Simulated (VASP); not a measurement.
# A VASP 6.6.1 single-point calculation on H₃BrO

INCAR

```
EDIFF = 1E-7
NSW = 0
PREC = Accurate
NBANDS = 16
LASPH = .TRUE.
GGA = RE
ENCUT = 520
LREAL = .FALSE.
LWAVE = .FALSE.
ISIF = 2
NELMIN = 8
IBRION = -1
LCHARG = .FALSE.
ISMEAR = 1
SIGMA = 0.2
NELM = 68
```

KPOINTS

```
KPOINTS created by Atomic Simulation Environment
0
Gamma
6 6 6
0 0 0
```

POSCAR

```
H  Br O
 1.0000000000000000
     3.0499404624999999   -2.3919229099999999    0.1374264827000000
     3.0499404624999999    2.3919229099999999    0.1374264827000000
    -1.3443444389999999    0.0000000000000000    3.6379214658999999
 H   Br  O
   3   1   1
Cartesian
  1.4539540624397675 -0.0000000000000000  1.3221270001433276
  2.0386054584590050 -0.8198595562893626  2.6162191842742946
  2.0386054584590054  0.8198595562893626  2.6162191842742946
 -1.4392838429078987  0.0000000000000000  3.6679864717408122
  2.1783013007924001 -0.0000000000000000  2.0337036526669401
```

The recommended PBE PAW datasets give the neutral cell 16 valence electrons.

Command

```
mpirun -np 1 vasp_std
```

**Question.** How does this run end, and what does it give?

**Answer.** It converged. Results: gap between bands v and c on the k mesh 5.10 eV; least direct gap on the k mesh 5.10 eV; pressure 8.6 GPa; largest force 0.38 eV/Å. Band v is the last that the valence electrons fill when counted band by band, and c is the next.

OSZICAR

```
N       E                     dE             d eps       ncg     rms          rms(c)
DAV:   1     0.596194859680E+02    0.59619E+02   -0.72662E+03  2176   0.869E+02
DAV:   2    -0.167324504193E+02   -0.76352E+02   -0.71006E+02  2968   0.185E+02
DAV:   3    -0.207299308863E+02   -0.39975E+01   -0.39831E+01  2688   0.411E+01
DAV:   4    -0.207525495480E+02   -0.22619E-01   -0.22617E-01  2864   0.365E+00
DAV:   5    -0.207526964085E+02   -0.14686E-03   -0.14686E-03  2744   0.275E-01    0.713E+00
DAV:   6    -0.197965069406E+02    0.95619E+00   -0.22003E+00  2488   0.131E+01    0.310E+00
DAV:   7    -0.198018563530E+02   -0.53494E-02   -0.15173E-01  2688   0.289E+00    0.201E+00
DAV:   8    -0.198216622410E+02   -0.19806E-01   -0.41328E-02  2576   0.141E+00    0.352E-01
DAV:   9    -0.198235521788E+02   -0.18899E-02   -0.17340E-03  2904   0.423E-01    0.124E-01
DAV:  10    -0.198243357253E+02   -0.78355E-03   -0.76240E-04  2464   0.210E-01    0.387E-02
DAV:  11    -0.198244236362E+02   -0.87911E-04   -0.73372E-05  2896   0.776E-02    0.189E-02
DAV:  12    -0.198244559303E+02   -0.32294E-04   -0.51839E-05  2384   0.551E-02    0.517E-03
DAV:  13    -0.198244575065E+02   -0.15762E-05   -0.31225E-06  2976   0.149E-02    0.235E-03
DAV:  14    -0.198244576193E+02   -0.11278E-06   -0.17987E-07  2392   0.331E-03    0.319E-04
DAV:  15    -0.198244576426E+02   -0.23295E-07   -0.44554E-08  2288   0.172E-03
   1 F= -.19824458E+02 E0= -.19826521E+02  d E =0.618925E-02
```

Standard output (part)

```
POSCAR found type information on POSCAR H BrO
 POSCAR found :  3 types and       5 ions
 LDA part: xc-table for (Slater+PW92), standard interpolation
 POSCAR, INCAR and KPOINTS ok, starting setup
 WAVECAR not read
 entering main loop
```

On sound settings PBE gives a gap of 4.87 eV on its mesh and a pressure of 7.2 GPa for the intended cell.

Timing: the VASP run behind this (5 atoms in its input) took 43 s of wall time on one MPI rank of Intel Xeon Platinum 8488C. The host was shared with other jobs.
